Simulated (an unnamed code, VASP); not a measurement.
# Cross-check of Al2O3 between VASP and the unnamed code, part 2 of 3

One calculation is typed for both programs; each brings its own data sets. How far apart do they land? The cell is taken from a series of runs on this material, whose earlier steps may have relaxed, scaled, displaced or heated it; both programs get it as it stands.

VASP 6.6.1 and the unnamed code.

So far: The starting structure; VASP: zone-centre phonons, PBEsol.

### Step 2. VASP: zone-centre phonons, PBEsol (continued)

Level of this step: PBEsol; plane waves and PAW (Al, O) (VASP).

From OUTCAR (step 2):

```text
ion  position               nearest neighbor table
   1  0.000  0.000  0.500-  10 1.87   8 1.87  10 1.87   8 1.87   6 1.97   9 1.97   2 2.80   3 2.80
                             3 3.13   2 3.13   2 3.13   3 3.13
   2  0.247  0.753  0.750-   6 1.87   6 1.87  10 2.05   5 2.05   5 2.05  10 2.05   8 2.49   7 2.49
                             4 2.80   1 2.80   4 3.13   4 3.13   1 3.13   1 3.13
   3  0.753  0.247  0.250-   9 1.87   9 1.87   7 2.05   7 2.05   8 2.05   8 2.05  10 2.49   5 2.49
                             4 2.80   1 2.80   1 3.13   1 3.13   4 3.13   4 3.13
   4  0.000  0.000  0.000-   5 1.87   7 1.87   5 1.87   7 1.87   6 1.97   9 1.97   2 2.80   3 2.80
                             3 3.13   2 3.13   2 3.13   3 3.13
   5  0.636  0.364  0.923-   4 1.87   4 1.87   2 2.05   2 2.05   3 2.49
   6  0.895  0.105  0.750-   2 1.87   2 1.87   4 1.97   1 1.97
   7  0.364  0.636  0.077-   4 1.87   4 1.87   3 2.05   3 2.05   2 2.49
   8  0.364  0.636  0.423-   1 1.87   1 1.87   3 2.05   3 2.05   2 2.49
   9  0.105  0.895  0.250-   3 1.87   3 1.87   4 1.97   1 1.97
  10  0.636  0.364  0.577-   1 1.87   1 1.87   2 2.05   2 2.05   3 2.49

  LATTYP: Found a base centered orthorhombic cell.
 ALAT       =     2.6631321946
 B/A-ratio  =     3.3316390117
 C/A-ratio  =     2.6021010407

 Subroutine GETGRP returns: Found  8 space group operations
 (whereof  4 operations were pure point group operations)

The static configuration has the point symmetry C_2h.
 The point group associated with its full space group is D_2h.

 Found     63 irreducible k-points:

   k-points           NKPTS =     63   k-points in BZ     NKDIM =     63   number of bands    NBANDS=     34

   dimension x,y,z NGX =    40 NGY =   40 NGZ =   56
   dimension x,y,z NGXF=    80 NGYF=   80 NGZF=  112

   ENCUT  =  600.0 eV  44.10 Ry    6.64 a.u.   9.25  9.25 13.84*2*pi/ulx,y,z

   NELECT =      48.0000    total number of electrons

 k-points in reciprocal lattice and weights: Automatic mesh
   0.00000000  0.00000000  0.00000000       0.004
   0.12500000  0.00000000  0.00000000       0.016
   0.25000000  0.00000000  0.00000000       0.016
   0.37500000 -0.00000000  0.00000000       0.016
   0.50000000  0.00000000  0.00000000       0.008
   0.12500000  0.12500000  0.00000000       0.008
   0.25000000  0.12500000  0.00000000       0.016
   0.37500000  0.12500000  0.00000000       0.016
   0.50000000  0.12500000  0.00000000       0.016
[...]
1.331566  3.506411  1.732435     0.000000    0.144166   -0.000000
      1.331566 -1.204836  3.995767     0.000000   -0.174485    0.341698

   2 f  =   21.499597 THz   135.085950 2PiTHz  717.149350 cm-1    88.915147 meV
             X         Y         Z           dx          dy          dz
      0.000000  0.000000  3.464870    -0.000000   -0.000000    0.000000
      1.331566  2.241388  5.197304     0.000000    0.115258   -0.000000
      1.331566 -2.241388  1.732435    -0.000000   -0.115258    0.000000
      0.000000  0.000000  0.000000    -0.000000   -0.000000   -0.000000
      1.331566 -1.204836  6.398842    -0.000000    0.363585    0.204234
      1.331566 -3.506411  5.197304    -0.000000   -0.372698    0.000000
      1.331566  1.204836  0.530897     0.000000   -0.363585   -0.204234
      1.331566  1.204836  2.933972     0.000000   -0.363585    0.204234
      1.331566  3.506411  1.732435     0.000000    0.372698   -0.000000
      1.331566 -1.204836  3.995767    -0.000000    0.363585   -0.204234

   3 f  =   21.085524 THz   132.484255 2PiTHz  703.337376 cm-1    87.202681 meV
             X         Y         Z           dx          dy          dz
      0.000000  0.000000  3.464870    -0.000000    0.000000    0.000000
      1.331566  2.241388  5.197304     0.000000   -0.000000   -0.298310
      1.331566 -2.241388  1.732435     0.000000   -0.000000    0.298310
      0.000000  0.000000  0.000000    -0.000000    0.000000   -0.000000
      1.331566 -1.204836  6.398842     0.000000    0.116535    0.229794
      1.331566 -3.506411  5.197304    -0.000000    0.000000    0.527484
      1.331566  1.204836  0.530897     0.000000   -0.116535   -0.229794
      1.331566  1.204836  2.933972     0.000000    0.116535   -0.229794
      1.331566  3.506411  1.732435    -0.000000    0.000000   -0.527484
      1.331566 -1.204836  3.995767     0.000000   -0.116535    0.229794

   4 f  =   19.273992 THz   121.102065 2PiTHz  642.911178 cm-1    79.710791 meV
             X         Y         Z           dx          dy          dz
      0.000000  0.000000  3.464870    -0.000000   -0.225717   -0.186643
      1.331566  2.241388  5.197304    -0.000000    0.389839   -0.000000
      1.331566 -2.241388  1.732435    -0.000000    0.389839    0.000000
      0.000000  0.000000  0.000000     0.000000   -0.225717    0.186643
      1.331566 -1.204836  6.398842    -0.000000    0.090724   -0.212235
      1.331566 -3.506411  5.197304     0.000000   -0.394578    0.000000
      1.331566  1.204836  0.530897    -0.000000    0.090724   -0.212235
      1.331566  1.204836  2.933972    -0.000000    0.090724    0.212235
      1.331566  3.506411  1.732435     0.000000   -0.394578   -0.000000
      1.331566 -1.204836  3.995767    -0.000000    0.090724    0.212235

   5 f  =   18.793442 THz   118.082677 2PiTHz  626.881741 cm-1    77.723395 meV
             X         Y         Z           dx          dy          dz
      0.000000  0.000000  3.464870    -0.000000    0.252049   -0.066803
      1.331566  2.241388  5.197304     0.000000   -0.000000    0.068944
      1.331566 -2.241388  1.732435    -0.000000   -0.000000    0.068944
      0.000000  0.000000  0.000000    -0.000000   -0.252049   -0.066803
      1.331566 -1.204836  6.398842    -0.000000    0.189050    0.242701
      1.331566 -3.506411  5.197304    -0.000000    0.000000   -0.487819
      1.331566  1.204836  0.530897     0.000000    0.189050    0.242701
      1.331566  1.204836  2.933972     0.000000   -0.189050    0.242701
      1.331566  3.506411  1.732435     0.000000   -0.000000   -0.487819
      1.331566 -1.204836  3.995767     0.000000   -0.189050    0.242701

   6 f  =   18.318738 THz   115.100026 2PiTHz  611.047329 cm-1    75.760179 meV
             X         Y         Z           dx          dy          dz
      0.000000  0.000000  3.464870     0.000000    0.000000   -0.000000
      1.331566  2.241388  5.197304     0.000000   -0.000000    0.157251
      1.331566 -2.241388  1.732435    -0.000000   -0.000000   -0.157251
      0.000000  0.000000  0.000000    -0.000000    0.000000    0.000000
      1.331566 -1.204836  6.398842    -0.000000    0.475526    0.028710
      1.331566 -3.506411  5.197304    -0.000000   -0.000000   -0.146195
      1.331566  1.204836  0.530897     0.000000   -0.475526   -0.028710
      1.331566  1.204836  2.933972     0.000000    0.475526   -0.028710
      1.331566  3.506411  1.732435     0.000000   -0.000000    0.146195
      1.331566 -1.204836  3.995767    -0.000000   -0.475526    0.028710

   7 f  =   17.886396 THz   112.383540 2PiTHz  596.625946 cm-1    73.972156 meV
             X         Y         Z           dx          dy          dz
      0.000000  0.000000  3.464870    -0.000000    0.429061   -0.038624
      1.331566  2.241388  5.197304     0.000000   -0.219634   -0.000000
      1.331566 -2.241388  1.732435    -0.000000   -0.219634    0.000000
      0.000000  0.000000  0.000000     0.000000    0.429061    0.038624
      1.331566 -1.204836  6.398842    -0.000000    0.104650    0.079297
      1.331566 -3.506411  5.197304    -0.000000   -0.481349    0.000000
      1.331566  1.204836  0.530897     0.000000    0.104650    0.079297
      1.331566  1.204836  2.933972     0.000000    0.104650   -0.079297
      1.331566  3.506411  1.732435     0.000000   -0.481349   -0.000000
      1.331566 -1.204836  3.995767    -0.000000    0.104650   -0.079297

   8 f  =   17.803525 THz   111.862847 2PiTHz  593.861671 cm-1    73.629430 meV
             X         Y         Z           dx          dy          dz
      0.000000  0.000000  3.464870     0.000000    0.000000   -0.000000
      1.331566  2.241388  5.197304    -0.000000    0.083418   -0.000000
      1.331566 -2.241388  1.732435     0.000000   -0.083418    0.000000
      0.000000  0.000000  0.000000     0.000000    0.000000    0.000000
      1.331566 -1.204836  6.398842    -0.000000    0.021694   -0.414245
      1.331566 -3.506411  5.197304     0.000000   -0.385879   -0.000000
      1.331566  1.204836  0.530897    -0.000000   -0.021694    0.414245
      1.331566  1.204836  2.933972    -0.000000   -0.021694   -0.414245
      1.331566  3.506411  1.732435     0.000000    0.385879   -0.000000
      1.331566 -1.204836  3.995767    -0.000000    0.021694    0.414245

   9 f  =   16.799623 THz   105.555145 2PiTHz  560.375110 cm-1    69.477628 meV
             X         Y         Z           dx          dy          dz
      0.000000  0.000000  3.464870     0.000000   -0.472813    0.290564
      1.331566  2.241388  5.197304    -0.000000    0.000000   -0.060608
      1.331566 -2.241388  1.732435     0.000000   -0.000000   -0.060608
      0.000000  0.000000  0.000000     0.000000    0.472813    0.290564
      1.331566 -1.204836  6.398842    -0.000000   -0.152048    0.037453
      1.331566 -3.506411  5.197304     0.000000   -0.000000   -0.373235
      1.331566  1.204836  0.530897    -0.000000   -0.152048    0.037453
      1.331566  1.204836  2.933972     0.000000    0.152048    0.037453
      1.331566  3.506411  1.732435    -0.000000   -0.000000   -0.373235
      1.331566 -1.204836  3.995767    -0.000000    0.152048    0.037453
    [... 271 further lines ...]
      1.331566  3.506411  1.732435    -0.000000   -0.000000    0.279279
      1.331566 -1.204836  3.995767    -0.000000   -0.000878    0.278151

 MACROSCOPIC STATIC DIELECTRIC TENSOR IONIC CONTRIBUTION
 ------------------------------------------------------
           9.816942    -0.000000     0.000000
          -0.000000     8.464028    -0.000000
           0.000000    -0.000000   236.118828
 ------------------------------------------------------

 ELASTIC MODULI CONTR FROM IONIC RELAXATION (kBar)
 Direction    XX          YY          ZZ          XY          YZ          ZX
 --------------------------------------------------------------------------------
 XX        -589.7883   -213.1201    516.7420     -0.0000      0.0000     -0.0000
 YY        -213.1201   -598.5596   -323.7165     -0.0000     -0.0000      0.0000
 ZZ         516.7420   -323.7165  -1115.5293      0.0000     -0.0000      0.0000
 XY          -0.0000     -0.0000      0.0000  -1731.3011     -0.0000     -0.0000
 YZ           0.0000     -0.0000     -0.0000     -0.0000  -1509.9112     -0.0000
 ZX          -0.0000      0.0000      0.0000     -0.0000     -0.0000  -1238.1617
 --------------------------------------------------------------------------------

 PIEZOELECTRIC TENSOR IONIC CONTR  for field in x, y, z        (C/m^2)
          XX          YY          ZZ          XY          YZ          ZX
  --------------------------------------------------------------------------------
  x    -0.00000    -0.00000    -0.00000     0.00000     0.00000    -0.00000
  y    -0.00000     0.00000     0.00000    -0.00000    -0.00000    -0.00000
  z     0.00000    -0.00000    -0.00000     0.00000     0.00000     0.00000
```

(Part 2 of 3 ends here.)

[Lines on the potential files, build, host, timing and source positions are cut from VASP's logs without a mark.]

[Logs are printed without paths, hosts, clocks, repeated set-up lines and the standing remarks that a program may print on its own settings, such as how far it seeks lower states.]

[Hosts, paths, dates, database ids (printed as entryN), source tags and the programs' standing remarks are cut or masked in the printed files.]

[VASP runs that did not converge can be left out without a line of their own.]
